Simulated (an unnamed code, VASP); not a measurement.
# Cross-check of CO2 between VASP and the unnamed code

One calculation is typed for both programs; each brings its own data sets. How far apart do they land? The cell is taken from a series of runs on this material, whose earlier steps may have relaxed, scaled, displaced or heated it; both programs get it as it stands.

Main program and level: unnamed code; plane waves, with VASP 6.6.1 beside it; PBEsol.

### Step 1. Starting point

It takes space group P4_12_12 (No. 92, tetragonal). The conventional cell has a = 5.069 Å, b = 5.069 Å, c = 7.232 Å, α = 90.00°, β = 90.00°, γ = 90.00°. Nearest to O lie 1 C at 1.17 Å. C has 2 O at 1.17 Å nearest. Farther neighbours and most contacts between anions are not listed.

### Step 2. The unnamed code: single point, PBEsol

The unnamed code runs on its default PAW (the set named soft_2) files.

With cell and atoms fixed, the geometry can't cause a difference; cores, projectors, grids and the points listed under the comparison can.

The input, input.yaml:

```yaml
crystal:
  lattice:
    - [5.069311, 0.0, 0.0]
    - [0.0, 5.069311, 0.0]
    - [0.0, 0.0, 7.232025]
  atoms:
    - { symbol: O, position: [0.1678416024, 0.1586795745, 0.247865076] }
    - { symbol: O, position: [0.8321583976, 0.8413204255, 0.747865076] }
    - { symbol: O, position: [0.3413204255, 0.6678416024, 0.497865076] }
    - { symbol: O, position: [0.6586795745, 0.3321583976, -0.002134924] }
    - { symbol: O, position: [0.1586795745, 0.1678416024, 0.752134924] }
    - { symbol: O, position: [0.8413204255, 0.8321583976, 0.252134924] }
    - { symbol: O, position: [0.3321583976, 0.6586795745, 1.002134924] }
    - { symbol: O, position: [0.6678416024, 0.3413204255, 0.502134924] }
    - { symbol: C, position: [0.4952354043, 0.4952354043, 0.0] }
    - { symbol: C, position: [0.5047645957, 0.5047645957, 0.5] }
    - { symbol: C, position: [0.0047645957, 0.9952354043, 0.25] }
    - { symbol: C, position: [0.9952354043, 0.0047645957, 0.75] }
kpoints:
  mp_grid: { grid: [4, 4, 3] }
scf:
  occupations: { method: fixed }
hamiltonian:
  xc: pbesol
  pseudopotentials: { kind: paw, frozen_core: stored }
output:
  forces: false
  stress: false
  efg: { quadrupole_moments_barn: { O: -0.02558 } }
```

On the command line:

```console
> dft run input.yaml --threads 4 --pin off --max-ram 8192MiB --backend cpu --events-out ev --progress --plain --runs-dir out
```

Numbers of over 12 decimals in the logs are rounded to 6 here.

The log of the run:

```text
Warning: <dir> the record states the generating functional pbe (its physics header spells it `PBE`), which answers neither for hamiltonian.xc's functional nor for the pbesol family's, and the run keeps its frozen core as the file was made (hamiltonian.pseudopotentials.frozen_core says where one is remade) — results may be inconsistent (PPs are generated against a specific XC)
Warning: <dir> the record states the generating functional pbe (its physics header spells it `PBE`), which answers neither for hamiltonian.xc's functional nor for the pbesol family's, and the run keeps its frozen core as the file was made (hamiltonian.pseudopotentials.frozen_core says where one is remade) — results may be inconsistent (PPs are generated against a specific XC)
Engine: dft, aarch64-unknown-linux-gnu
Pseudopotentials: kind: paw
Pseudopotential: O, paw, valence charge 6, recommended cutoff 420 eV (normal), O.paw
Pseudopotential: C, paw, valence charge 4, recommended cutoff 420 eV (normal), C.paw
Functional definition: PBEsol
  exchange = pbesol_x
  correlation = pbesol_c
Crystal: 12 atoms, lattice volume = 185.848 Å³
Basis set: ecut = 420 eV, 3605 PW (Γ)
Bands: 44, of which v1, the nominal top of the filled ones, is band 32 counted from 1 (31 counted from 0)
Symmetry: 8 space group operations
Space group: P41212 (ITA 92), of the structure as read, at distance tolerance 5.7e-5 Å
k-points: 12 of 48
Non-local potential: O, projectors of the file, l = 0: 2, l = 1: 2, l = 2: 1
Non-local potential: C, projectors of the file, l = 0: 2, l = 1: 2, l = 2: 1
PAW form: soft (Blöchl's): semilocal exchange-correlation on the pseudo side does not see the compensation charge
PAW frozen core: O, as the file was generated: the input asks for it (`frozen_core: stored`)
PAW frozen core: C, as the file was generated: the input asks for it (`frozen_core: stored`)
PAW one-centre angular grid: O, 110 points (default); XC on 64 Gauss nodes
PAW one-centre angular grid: C, 110 points (default); XC on 64 Gauss nodes
Initial density: superposition of atomic densities (neutral atoms: chi_scale 0, normalization atom), corrected by the library's trained network
Initial wavefunctions: pseudopotential atomic-orbital guess
Functional: x = pbesol(κ = 0.804, μ = 0.123457), c = pbesol(β = 0.046)
SCF iter   1: F=—  HF=-5468.882461 eV  |F-HF|=—  |Δ(HF+E_count)|=         —  Δρ=9.12e-3  dr2=1.00e-1  ethr=1.77e-3  ⟨swp⟩=4.6  Hψ=1955  notcnv=0  defer=91
preconditioner: auto → Resta (q_TF=auto, 2.284 Å⁻¹)  ε∞=2.9  [insulator: Δε(μ)=6.359 eV  Ē_g=15.785 eV  n_scr=36 (ndim 8)  ℏωp=21.8 eV  f_vac=0.222  ε∞_Penn≈2.9]
SCF iter   2: F=—  HF=-5468.864106 eV  |F-HF|=—  |Δ(HF+E_count)|=   1.84e-2  Δρ=2.52e-3  dr2=9.39e-3  ethr=1.56e-4  ⟨swp⟩=2.0  Hψ=985  notcnv=0  defer=117
SCF iter   3: F=—  HF=-5468.864143 eV  |F-HF|=—  |Δ(HF+E_count)|=   3.72e-5  Δρ=1.11e-3  dr2=1.51e-3  ethr=1.47e-5  ⟨swp⟩=2.0  Hψ=776  notcnv=0  defer=82
automatic band count: iteration 3 solves 41 bands in place of 44: the levels show a gap, and the empty bands left out lie too high to hold charge; the band table lists the bands solved (type scf.n_extra_bands for more)
SCF iter   4: F=—  HF=-5468.865292 eV  |F-HF|=—  |Δ(HF+E_count)|=   1.15e-3  Δρ=2.55e-4  dr2=1.36e-4  ethr=2.36e-6  ⟨swp⟩=2.3  Hψ=781  notcnv=0  defer=82
SCF iter   5: F=—  HF=-5468.865452 eV  |F-HF|=—  |Δ(HF+E_count)|=   1.60e-4  Δρ=3.81e-5  dr2=5.31e-6  ethr=2.13e-7  ⟨swp⟩=2.0  Hψ=734  notcnv=0  defer=32
SCF iter   6: F=—  HF=-5468.865459 eV  |F-HF|=—  |Δ(HF+E_count)|=   7.40e-6  Δρ=6.48e-6  dr2=1.00e-7  ethr=8.29e-9  ⟨swp⟩=2.0  Hψ=758  notcnv=0  defer=21
SCF iter   7: F=-5468.865459 eV  HF=-5468.865459 eV  |F-HF|=7.06e-9  |Δ(HF+E_count)|=   2.97e-7  Δρ=1.11e-6  dr2=2.35e-9  ethr=1.56e-10  ⟨swp⟩=2.2  Hψ=928  notcnv=0
SCF 1 converged in 7 iterations: F = -5468.865459 eV  dr2 = 2.35e-9
  greatest PAW one-centre occupation: 0.884 electrons in one spin orbital (limit 2), on the O atom at site 5 (counted from 0), in its partial waves of l = 0
SCF converged after 7 iterations
Free energy (F): -5468.865459 eV
Harris-Foulkes:  -5468.865459 eV  (|F-HF|=7.06e-9)
Internal energy: -5468.865459 eV  (E = F + TS)
E sigma→0 (E₀):  -5468.865459 eV
Fermi energy:    -2.366492 eV
--- Per-component energies (eV) ---
  E_band       = -615.240285
  E_kinetic    = 1735.097399
  E_local      = -4907.928128  (includes V_loc(G=0)·N_el)
  E_nonlocal   = 497.957990
  E_hartree    = 1666.515791
  E_xc         = -754.172065
  E_vxc        = -958.066659  (∫ρ·V_xc dr)
  E_paw        = -1602.072233  (= ΣΔE_a)
  E_vpaw       = -315.350609  (= ΣTr[D̂ρ^β])
  E_aug_tail   = 0.019616  (compensation charges beyond the density's cutoff)
  E_ewald      = -2104.283830
  E_smearing   = -0.000000  (= −TS)
  E_closure    = -0.000000  (closes the sum)
  Σ components = -5468.865459   (vs F -5468.865459, Δ=0.00e0)
--- PAW observables at the nuclei: V_zz in 10²¹ V/m², potentials from the cell's mean, atoms counted from 1 ---
  atom   1  O  V_zz =    +7.375180   η = 0.0866   by run symmetry: allowed   C_q = -4.5617 MHz
            electrostatic potential = -613.018230 V   contact ρ = none
  atom   2  O  V_zz =    +7.375180   η = 0.0866   by run symmetry: allowed   C_q = -4.5617 MHz
            electrostatic potential = -613.018230 V   contact ρ = none
  atom   3  O  V_zz =    +7.375180   η = 0.0866   by run symmetry: allowed   C_q = -4.5617 MHz
            electrostatic potential = -613.018230 V   contact ρ = none
  atom   4  O  V_zz =    +7.375180   η = 0.0866   by run symmetry: allowed   C_q = -4.5617 MHz
            electrostatic potential = -613.018230 V   contact ρ = none
  atom   5  O  V_zz =    +7.375180   η = 0.0866   by run symmetry: allowed   C_q = -4.5617 MHz
            electrostatic potential = -613.018230 V   contact ρ = none
  atom   6  O  V_zz =    +7.375180   η = 0.0866   by run symmetry: allowed   C_q = -4.5617 MHz
            electrostatic potential = -613.018230 V   contact ρ = none
  atom   7  O  V_zz =    +7.375180   η = 0.0866   by run symmetry: allowed   C_q = -4.5617 MHz
            electrostatic potential = -613.018230 V   contact ρ = none
  atom   8  O  V_zz =    +7.375180   η = 0.0866   by run symmetry: allowed   C_q = -4.5617 MHz
            electrostatic potential = -613.018230 V   contact ρ = none
  atom   9  C  V_zz =    -2.563709   η = 0.0464   by run symmetry: allowed
            electrostatic potential = -404.038728 V   contact ρ = none
  atom  10  C  V_zz =    -2.563709   η = 0.0464   by run symmetry: allowed
            electrostatic potential = -404.038728 V   contact ρ = none
  atom  11  C  V_zz =    -2.563709   η = 0.0464   by run symmetry: allowed
            electrostatic potential = -404.038728 V   contact ρ = none
  atom  12  C  V_zz =    -2.563709   η = 0.0464   by run symmetry: allowed
            electrostatic potential = -404.038728 V   contact ρ = none
```

It took 2.4 s on 4 threads of Arm Neoverse V1, shared host; peak memory 0.43 GiB.

The column dr2 measures how far the density is from self-consistency, as an energy; F and HF (Harris–Foulkes) agree once it is small.

### Step 3. VASP: single point, PBEsol

The same cell, functional and mesh now go to VASP, with its own data sets.

Lines of VASP's logs that name or quote its potential files are left out.

The input, INCAR:

```
SYSTEM = CO2
PREC = Accurate
ENCUT = 520
EDIFF = 1E-06
NELM = 120
ISMEAR = 0
SIGMA = 0.01
LREAL = .FALSE.
ALGO = Normal
GGA = PS
NBANDS = 44
LORBIT = 11
LWAVE = .FALSE.
LCHARG = .FALSE.
ISIF = 2
LASPH = .TRUE.
GGA_COMPAT = .FALSE.
EFERMI = MIDGAP
KPAR = 2
```

The input, POSCAR:

```
CO2
1.0
    5.0693110000      0.0000000000      0.0000000000
    0.0000000000      5.0693110000      0.0000000000
    0.0000000000      0.0000000000      7.2320250000
O C
8 4
Direct
    0.1678416024      0.1586795745      0.2478650760
    0.8321583976      0.8413204255      0.7478650760
    0.3413204255      0.6678416024      0.4978650760
    0.6586795745      0.3321583976      0.9978650760
    0.1586795745      0.1678416024      0.7521349240
    0.8413204255      0.8321583976      0.2521349240
    0.3321583976      0.6586795745      0.0021349240
    0.6678416024      0.3413204255      0.5021349240
    0.4952354043      0.4952354043      0.0000000000
    0.5047645957      0.5047645957      0.5000000000
    0.0047645957      0.9952354043      0.2500000000
    0.9952354043      0.0047645957      0.7500000000
```

The input, KPOINTS:

```
Automatic mesh
0
Gamma
4 4 3
0 0 0
```

The projector-augmented-wave data sets are O and C (PBE family, release 64).

On the command line:

```console
> mpirun -np 2 vasp_std
```

The log of the run:

```text
[banner, memory and clock lines left out]
running    2 mpi-ranks, on    1 nodes
 distrk:  each k-point on    1 cores,    2 groups
 distr:  one band on    1 cores,    1 groups

 POSCAR found type information on POSCAR O C
 POSCAR found :  2 types and      12 ions
|                                                                             |
|               ----> ADVICE to this user running VASP <----                  |
|                                                                             |
|     You enforced a specific xc type in the INCAR file but a different       |
|     [... a line on the potential file left out ...]
|     I HOPE YOU KNOW WHAT YOU ARE DOING!                                     |
|                                                                             |

 LDA part: xc-table for (Slater+PW92), standard interpolation
 POSCAR, INCAR and KPOINTS ok, starting setup
 FFT: planning ... GRIDC
 FFT: planning ... GRID_SOFT
 FFT: planning ... GRID
 WAVECAR not read
 entering main loop
       N       E                     dE             d eps       ncg     rms          rms(c)
DAV:   1     0.417202905450E+03    0.41720E+03   -0.33188E+04  1064   0.131E+03
DAV:   2    -0.688830712758E+02   -0.48609E+03   -0.47266E+03  1352   0.317E+02
DAV:   3    -0.100743893360E+03   -0.31861E+02   -0.31624E+02  1252   0.850E+01
DAV:   4    -0.101163143255E+03   -0.41925E+00   -0.41704E+00  1248   0.108E+01
DAV:   5    -0.101170121561E+03   -0.69783E-02   -0.69759E-02  1228   0.136E+00    0.186E+01
DAV:   6    -0.957332022495E+02    0.54369E+01   -0.16088E+01  1232   0.211E+01    0.868E+00
DAV:   7    -0.953348680136E+02    0.39833E+00   -0.85888E-01  1180   0.507E+00    0.481E+00
DAV:   8    -0.952202990825E+02    0.11457E+00   -0.60827E-01  1168   0.374E+00    0.922E-01
DAV:   9    -0.952080847402E+02    0.12214E-01   -0.44628E-02  1164   0.117E+00    0.351E-01
DAV:  10    -0.952092052359E+02   -0.11205E-02   -0.10939E-02  1236   0.460E-01    0.869E-02
DAV:  11    -0.952096996412E+02   -0.49441E-03   -0.37681E-04  1180   0.104E-01    0.351E-02
DAV:  12    -0.952098176443E+02   -0.11800E-03   -0.89547E-05  1184   0.465E-02    0.827E-03
DAV:  13    -0.952098216163E+02   -0.39720E-05   -0.90269E-06  1204   0.164E-02    0.310E-03
DAV:  14    -0.952098221846E+02   -0.56836E-06   -0.15150E-06   864   0.648E-03
   1 F= -.95209822E+02 E0= -.95209822E+02  d E =0.000000E+00
```

From OUTCAR (step 3):

```text
ion  position               nearest neighbor table
   1  0.168  0.159  0.248-  11 1.17
   2  0.832  0.841  0.748-  12 1.17
   3  0.341  0.668  0.498-  10 1.17
   4  0.659  0.332  0.998-   9 1.17
   5  0.159  0.168  0.752-  12 1.17
   6  0.841  0.832  0.252-  11 1.17
   7  0.332  0.659  0.002-   9 1.17
   8  0.668  0.341  0.502-  10 1.17
   9  0.495  0.495  0.000-   4 1.17   7 1.17
  10  0.505  0.505  0.500-   3 1.17   8 1.17
  11  0.005  0.995  0.250-   1 1.17   6 1.17
  12  0.995  0.005  0.750-   2 1.17   5 1.17

  LATTYP: Found a simple tetragonal cell.
 ALAT       =     5.0693110000
 C/A-ratio  =     1.4266287864

 Subroutine GETGRP returns: Found  8 space group operations
 (whereof  2 operations were pure point group operations)

The static configuration has the point symmetry C_2 .
 The point group associated with its full space group is D_4 .

 Found     12 irreducible k-points:

   k-points           NKPTS =     12   k-points in BZ     NKDIM =     12   number of bands    NBANDS=     44

   dimension x,y,z NGX =    40 NGY =   40 NGZ =   54
   dimension x,y,z NGXF=    80 NGYF=   80 NGZF=  108

   ENCUT  =  520.0 eV  38.22 Ry    6.18 a.u.   9.43  9.43 13.45*2*pi/ulx,y,z

   NELECT =      64.0000    total number of electrons

 k-points in reciprocal lattice and weights: Automatic mesh
   0.00000000  0.00000000  0.00000000       0.021
   0.25000000  0.00000000  0.00000000       0.083
   0.50000000  0.00000000  0.00000000       0.042
   0.25000000  0.25000000  0.00000000       0.083
   0.50000000  0.25000000  0.00000000       0.083
   0.50000000  0.50000000  0.00000000       0.021
   0.00000000  0.00000000  0.33333333       0.042
   0.25000000  0.00000000  0.33333333       0.167
   0.50000000  0.00000000  0.33333333       0.083
   0.25000000  0.25000000  0.33333333       0.167
   0.50000000  0.25000000  0.33333333       0.167
   0.50000000  0.50000000  0.33333333       0.042

 average (electrostatic) potential at core
       1 -77.6553       2 -77.6553       3 -77.6553       4 -77.6553       5 -77.6553
       6 -77.6553       7 -77.6553       8 -77.6553       9 -58.8760      10 -58.8760
      11 -58.8760      12 -58.8760

 E-fermi :  -0.6075

 k-point     1 :       0.0000    0.0000    0.0000
  band No.  band energies     occupation
    ...
     28      -4.3131      2.00000
     29      -4.3131      2.00000
     30      -4.0780      2.00000
     31      -4.0780      2.00000
     32      -3.8210      2.00000
     33       2.6059      0.00000
     34       3.8654      0.00000
     35       3.8654      0.00000
     36       4.2705      0.00000
     37       4.3685      0.00000
    ...

 k-point     2 :       0.2500    0.0000    0.0000
  band No.  band energies     occupation
    ...
     28      -4.1834      2.00000
     29      -4.1833      2.00000
     30      -4.0753      2.00000
     31      -4.0752      2.00000
     32      -3.9191      2.00000
     33       3.1085      0.00000
     34       3.8839      0.00000
     35       3.8840      0.00000
     36       4.3399      0.00000
     37       4.3532      0.00000
    ...

 k-point     3 :       0.5000    0.0000    0.0000
  band No.  band energies     occupation
    ...
     28      -4.2399      2.00000
     29      -4.0847      2.00000
     30      -4.0847      2.00000
     31      -4.0743      2.00000
     32      -4.0743      2.00000
     33       3.8667      0.00000
     34       3.8667      0.00000
     35       4.1837      0.00000
     36       4.1837      0.00000
     37       4.6253      0.00000
    ...

  Total        1.2283310      1.2283310      0.6343230      0.0000000      0.0000000     -0.0000000
  in kB       10.5893231     10.5893231      5.4684373      0.0000000      0.0000000     -0.0000000
  external PRESSURE =       8.8823612 kB  Pullay stress =       0.0000000 kB

  energy-cutoff  :      520.00
  volume of cell :      185.85
      direct lattice vectors                 reciprocal lattice vectors
     5.069311000  0.000000000  0.000000000     0.197265467  0.000000000  0.000000000
     0.000000000  5.069311000  0.000000000     0.000000000  0.197265467  0.000000000
     0.000000000  0.000000000  7.232025000     0.000000000  0.000000000  0.138273858

 POSITION                                       TOTAL-FORCE (eV/Angst)
 -----------------------------------------------------------------------------------
      0.85084      0.80440      1.79257         0.187902      0.195539      0.003179
      4.21847      4.26491      5.40858        -0.187902     -0.195539      0.003179
      1.73026      3.38550      3.60057        -0.195539      0.187902      0.003179
      3.33905      1.68381      7.21659         0.195539     -0.187902      0.003179
      0.80440      0.85084      5.43946         0.195539      0.187902     -0.003179
      4.26491      4.21847      1.82345        -0.195539     -0.187902     -0.003179
      1.68381      3.33905      0.01544        -0.187902      0.195539     -0.003179
      3.38550      1.73026      3.63145         0.187902     -0.195539     -0.003179
      2.51050      2.51050      0.00000         0.007307      0.007307     -0.000000
      2.55881      2.55881      3.61601        -0.007307     -0.007307     -0.000000
      0.02415      5.04516      1.80801        -0.007307      0.007307     -0.000000
      5.04516      0.02415      5.42402         0.007307     -0.007307     -0.000000
 -----------------------------------------------------------------------------------
    total drift:                               -0.000000      0.000000     -0.000000

  FREE ENERGIE OF THE ION-ELECTRON SYSTEM (eV)
  ---------------------------------------------------
  free  energy   TOTEN  =       -95.2098221846 eV

  energy  without entropy=      -95.2098221846  energy(sigma->0) =      -95.20982218

 total charge
# of ion       s       p       d       tot
------------------------------------------
    1        1.599   3.546   0.000   5.145
    2        1.599   3.546   0.000   5.145
    3        1.599   3.546   0.000   5.145
    4        1.599   3.546   0.000   5.145
    5        1.599   3.546   0.000   5.145
    6        1.599   3.546   0.000   5.145
    7        1.599   3.546   0.000   5.145
    8        1.599   3.546   0.000   5.145
    9        0.931   1.811   0.000   2.742
   10        0.931   1.811   0.000   2.742
   11        0.931   1.811   0.000   2.742
   12        0.931   1.811   0.000   2.742
--------------------------------------------------
tot         16.517  35.609   0.000  52.126

[... 3 further parts left out ...]
```

The run ends at a pressure of 0.89 GPa, with forces up to 0.27 eV/Å.

### Step 4. Side by side

Known differences besides the potentials themselves: fixed occupations in the unnamed code, narrow Gaussian smearing in VASP; the cutoff is 420 eV in the unnamed code and 520 eV in VASP. Total energies have different zeros and are not compared.

Both answers:

| quantity | unnamed code | VASP | difference |
| --- | --- | --- | --- |
| gap on the k mesh (eV) | 6.452 | 6.427 | +0.026 |

A gap on the mesh is an upper bound, since the band edges may lie between its points.

### Step 5. Summary of results

```yaml
difference_in_gap_on_the_k_mesh_single_point_pbesol: 0.026 eV
```

The difference in gap on the k mesh is 0.026 eV (single point, PBEsol), within the 0.08 eV picked in this series as the mark of a large difference. How closely two codes agree says nothing of how well the functional describes the real material.

[Lines on the potential files, build, host, timing and source positions are cut from VASP's logs without a mark.]

[Logs are printed without paths, hosts, clocks, repeated set-up lines and the standing remarks that a program may print on its own settings, such as how far it seeks lower states.]

[Hosts, paths, dates, database ids (printed as entryN), source tags and the programs' standing remarks are cut or masked in the printed files.]

[VASP runs that did not converge can be left out without a line of their own.]
